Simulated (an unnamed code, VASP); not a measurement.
# ZnSe (Stilleite): VASP beside the unnamed code, part 2 of 2

One calculation is typed for both programs; each brings its own data sets. How far apart do they land? The cell is taken from a series of runs on this material, whose earlier steps may have relaxed, scaled, displaced or heated it; both programs get it as it stands.

VASP 6.6.1 and the unnamed code.

So far: The structure; VASP: zone-centre phonons, PBE.

## Step 3: unnamed code: zone-centre phonons, PBE

Level of this step: the unnamed code beside VASP: Kohn-Sham DFT, plane waves, PBE (unnamed code).

The unnamed code runs on its PAW soft_1 files.

The same cell, functional and mesh now go to the unnamed code, which takes its cutoff from its data sets.

Input file input.yaml:

```yaml
crystal:
  lattice:
    - [-0.0143447688, 2.8519961174, 2.8827458644]
    - [2.8519961174, -0.0143447688, 2.8827458644]
    - [2.8376513487, 2.8376513487, 0.0]
  atoms:
    - { symbol: Zn, position: [0.0008143859, 0.0008143859, -0.0008143859] }
    - { symbol: Se, position: [0.7491856141, 0.7491856141, 0.7508143859] }
kpoints:
  mp_grid: { grid: [12, 12, 12] }
hamiltonian:
  xc: pbe
  pseudopotentials: { kind: paw, paw: { folder: soft_1 } }
scf:
  occupations: { method: fixed }
output:
  eigenvalues: true
phonons:
  method: dfpt
```

The run is started by

```
$ dft run input.yaml --threads 4 --pin off --max-ram 10240MiB --backend cpu --events-out ev --progress --plain --runs-dir out
```

Numbers of over 12 decimals in the logs are rounded to 6 here.

Output:

```text
zone centre: on kpoints.mp_grid the ground state, and the responses unless they are solved on pairs of k-points, stand on 476 of the mesh's 1728 k-points, reduced under 2 symmetry operations, with k and −k counted as one. Each operation leaves every solved displacement unchanged or reverses it
Engine: dft, aarch64-unknown-linux-gnu
Pseudopotentials: kind: paw
Pseudopotential: Zn, paw, valence charge 12, recommended cutoff 420 eV (normal), soft_1/Zn.paw
Pseudopotential: Se, paw, valence charge 16, recommended cutoff 420 eV (normal), soft_1/Se.paw
Functional definition: PBE
  parameter kappa = 0.804
  parameter beta = 0.066725
  exchange = pbe_x(kappa = kappa, mu = beta*pi^2/3)
  correlation = pbe_c(beta = beta)
Crystal: 2 atoms, lattice volume = 46.895 Å³
Basis set: ecut = 420 eV, 925 PW (Γ), exchange–correlation on 60×60×60 points (8 copies of the dense FFT grid, shifted against one another)
Bands: 18, of which v1, the nominal top of the filled ones, is band 14 counted from 1 (13 counted from 0)
Symmetry: 4 space group operations
k-points: 476 of 1728 (irreducible under 2 space group operations, time reversal used)
Non-local potential: Zn, projectors of the file, l = 0: 2, l = 1: 2, l = 2: 3, l = 3: 1
Non-local potential: Se, projectors of the file, l = 0: 2, l = 1: 2, l = 2: 3, l = 3: 1
PAW form: soft (Blöchl's): semilocal exchange-correlation on the pseudo side does not see the compensation charge
PAW one-centre angular grid: Zn, 590 points (default); XC on 64 Gauss nodes
PAW one-centre angular grid: Se, 590 points (default); XC on 64 Gauss nodes
Initial density: superposition of atomic densities (chi_scale 0.1, normalization cell, long waves kept (reshape's long-wave potential 0.00 eV rms))
Initial wavefunctions: pseudopotential atomic-orbital guess
Functional: x = pbe(κ = 0.804, μ = 0.219515), c = pbe(β = 0.066725)
SCF iter   1: F=—  HF=-8789.890714 eV  |F-HF|=—  |Δ(HF+E_count)|=         —  Δρ=6.12e-2  dr2=1.08e0  ethr=3.10e-3  ⟨swp⟩=4.4  Hψ=41260  notcnv=0  defer=775
preconditioner: auto → none  [insulator: Δε(μ)=0.972 eV  Ē_g=12.650 eV  n_scr=14 (ndim 8)  ℏωp=23.0 eV  f_vac=0.069  ε∞_Penn≈4.3]
SCF iter   2: F=—  HF=-8789.641465 eV  |F-HF|=—  |Δ(HF+E_count)|=   2.49e-1  Δρ=2.52e-2  dr2=2.03e-1  ethr=3.10e-3  ⟨swp⟩=3.0  Hψ=18912  notcnv=0  defer=921
SCF iter   3: F=—  HF=-8789.552710 eV  |F-HF|=—  |Δ(HF+E_count)|=   8.88e-2  Δρ=1.21e-2  dr2=3.64e-2  ethr=7.26e-4  ⟨swp⟩=2.0  Hψ=17179  notcnv=0  defer=913
SCF iter   4: F=—  HF=-8789.547204 eV  |F-HF|=—  |Δ(HF+E_count)|=   5.51e-3  Δρ=2.78e-3  dr2=2.10e-3  ethr=1.30e-4  ⟨swp⟩=2.0  Hψ=17169  notcnv=0  defer=919
SCF iter   5: F=—  HF=-8789.547448 eV  |F-HF|=—  |Δ(HF+E_count)|=   2.43e-4  Δρ=1.02e-3  dr2=3.18e-4  ethr=7.51e-6  ⟨swp⟩=2.0  Hψ=13807  notcnv=0  defer=952
SCF iter   6: F=—  HF=-8789.547539 eV  |F-HF|=—  |Δ(HF+E_count)|=   9.09e-5  Δρ=6.61e-5  dr2=1.68e-6  ethr=1.14e-6  ⟨swp⟩=2.7  Hψ=15452  notcnv=0  defer=952
SCF iter   7: F=—  HF=-8789.547539 eV  |F-HF|=—  |Δ(HF+E_count)|=  8.48e-10  Δρ=2.87e-5  dr2=3.25e-7  ethr=6.01e-9  ⟨swp⟩=2.0  Hψ=15232  notcnv=0  defer=10
SCF iter   8: F=—  HF=-8789.547538 eV  |F-HF|=—  |Δ(HF+E_count)|=   6.14e-8  Δρ=9.28e-6  dr2=2.15e-8  ethr=1.16e-9  ⟨swp⟩=2.0  Hψ=12376  notcnv=0  defer=10
SCF iter   9: F=—  HF=-8789.547538 eV  |F-HF|=—  |Δ(HF+E_count)|=   1.70e-9  Δρ=8.97e-7  dr2=2.46e-10  ethr=7.67e-11  ⟨swp⟩=2.0  Hψ=11986  notcnv=0  defer=10
SCF iter  10: F=-8789.547538 eV  HF=-8789.547538 eV  |F-HF|=9.09e-12  |Δ(HF+E_count)|=  8.37e-11  Δρ=1.58e-7  dr2=1.53e-11  ethr=1.00e-12  ⟨swp⟩=8.6  Hψ=52902  notcnv=0
SCF 1 converged in 10 iterations: F = -8789.547538 eV  dr2 = 1.53e-11
  greatest PAW one-centre occupation: 1.000 electrons in one spin orbital (limit 2), on the Se atom at site 1 (counted from 0), in its partial waves of l = 2
DFPT response loops at Γ: preconditioner auto → none (the input reference at scf.mixing.eps_inf says where Resta's filter doesn't serve); β = 0.50; Broyden in place of MSR1
SCF converged after 10 iterations
Free energy (F): -8789.547538 eV
Harris-Foulkes:  -8789.547538 eV  (|F-HF|=9.09e-12)
Internal energy: -8789.547538 eV  (E = F + TS)
E sigma→0 (E₀):  -8789.547538 eV
Fermi energy:    6.185942 eV
--- Per-component energies (eV) ---
  E_band       = -397.005545
  E_kinetic    = 257.488480
  E_local      = -4884.667312  (includes V_loc(G=0)·N_el)
  E_nonlocal   = 466.228854
  E_hartree    = 2256.875957
  E_xc         = -163.169661
  E_vxc        = -140.905588  (∫ρ·V_xc dr)
  E_paw        = -4028.280807  (= ΣΔE_a)
  E_vpaw       = -608.901265  (= ΣTr[D̂ρ^β])
  E_aug_tail   = -0.000612  (compensation charges beyond the density's cutoff)
  E_ewald      = -2694.022437
  E_smearing   = -0.000000  (= −TS)
  E_closure    = 0.000000  (closes the sum)
  Σ components = -8789.547538   (vs F -8789.547538, Δ=0.00e0)
--- Band table (eV; the first three rows and the last of 476) ---
  k-point 0: bands = [... 10 lower, 0.0517, 6.1175, 6.1300, 6.1859, 7.3100, 11.9023, 11.9671, 12.0203]
  k-point 1: bands = [... 10 lower, 0.0509, 5.4209, 6.0637, 6.0721, 7.9230, 11.9158, 12.0228, 12.1024]
  k-point 2: bands = [... 10 lower, 0.0495, 4.2954, 5.8932, 5.8941, 8.5748, 12.0013, 12.3058, 12.3674]
  k-point 475: bands = [... 10 lower, 0.2113, 1.4822, 4.0521, 4.1519, 9.2194, 9.6859, 16.5821, 17.1872]
--- Phonons (Γ-DFPT): 4 representative perturbations + reference, on 476 of 1728 k-points (Σ response iterations 12) ---
  k mesh reduced under 2 symmetry operations, with k and −k counted as one. Each operation leaves every solved displacement unchanged or reverses it
  ASR residual: 6.323e-5 → 0.000e0 eV/Å²; symmetrization residual: 2.364e-6 eV/Å²
  ASR residual per site (eV/Å²): 3.43e-5 6.32e-5
  Γ frequencies (cm⁻¹): 0.00 0.00 0.00 194.81 196.48 196.90
  non-analytic LO–TO correction: not included (Born effective charges unavailable; polar crystals: no LO–TO splitting at Γ)
```

Wall time 46 s (4 threads of Arm Neoverse V2, shared host); peak memory 1.4 GiB.

## Step 4: Side by side

Known differences besides the potentials themselves: fixed occupations in the unnamed code, narrow Gaussian smearing in VASP; the data sets hold 28 valence electrons in the unnamed code (on its PAW soft_1 files) and 18 in VASP; the cutoff is 420 eV in the unnamed code and 500 eV in VASP. Total energies have different zeros and are not compared.

Compared:

```
             quantity  unnamed  VASP  difference
optical mode 1 (cm⁻¹)   194.8  197.4     -1.29 %
optical mode 2 (cm⁻¹)   196.5  198.6     -1.09 %
optical mode 3 (cm⁻¹)   196.9  199.5     -1.29 %
```

Modes are paired by rising frequency, not by their patterns, so a pair may set unlike modes beside each other; they are those without the splitting of longitudinal modes.

## Step 5: Outcome

```json
{
  "r.m.s. difference of the optical zone-centre modes, each program's sorted by frequency (zone-centre phonons, PBE)": "2.4 cm⁻¹",
  "difference in optical mode 3 (zone-centre phonons, PBE)": "-1.3 %"
}
```

What this shows: The r.m.s. difference of the optical zone-centre modes, each program's sorted by frequency is 2.4 cm⁻¹ (zone-centre phonons, PBE). The data sets hold unlike numbers of valence electrons (28 in the unnamed code and 18 in VASP), so part of the differences may come from the potentials. Among the rows given in per cent, the largest difference of the zone-centre phonons, PBE pair is in optical mode 3, -1.3 %. Such differences can come from data sets, numerical settings and the points named under the comparisons, not from the functional's error against experiment.

[Lines on the potential files, build, host, timing and source positions are cut from VASP's logs without a mark.]

[Logs are printed without paths, hosts, clocks, repeated set-up lines and the standing remarks that a program may print on its own settings, such as how far it seeks lower states.]

[Hosts, paths, dates, database ids (printed as entryN), source tags and the programs' standing remarks are cut or masked in the printed files.]

[VASP runs that did not converge can be left out without a line of their own.]
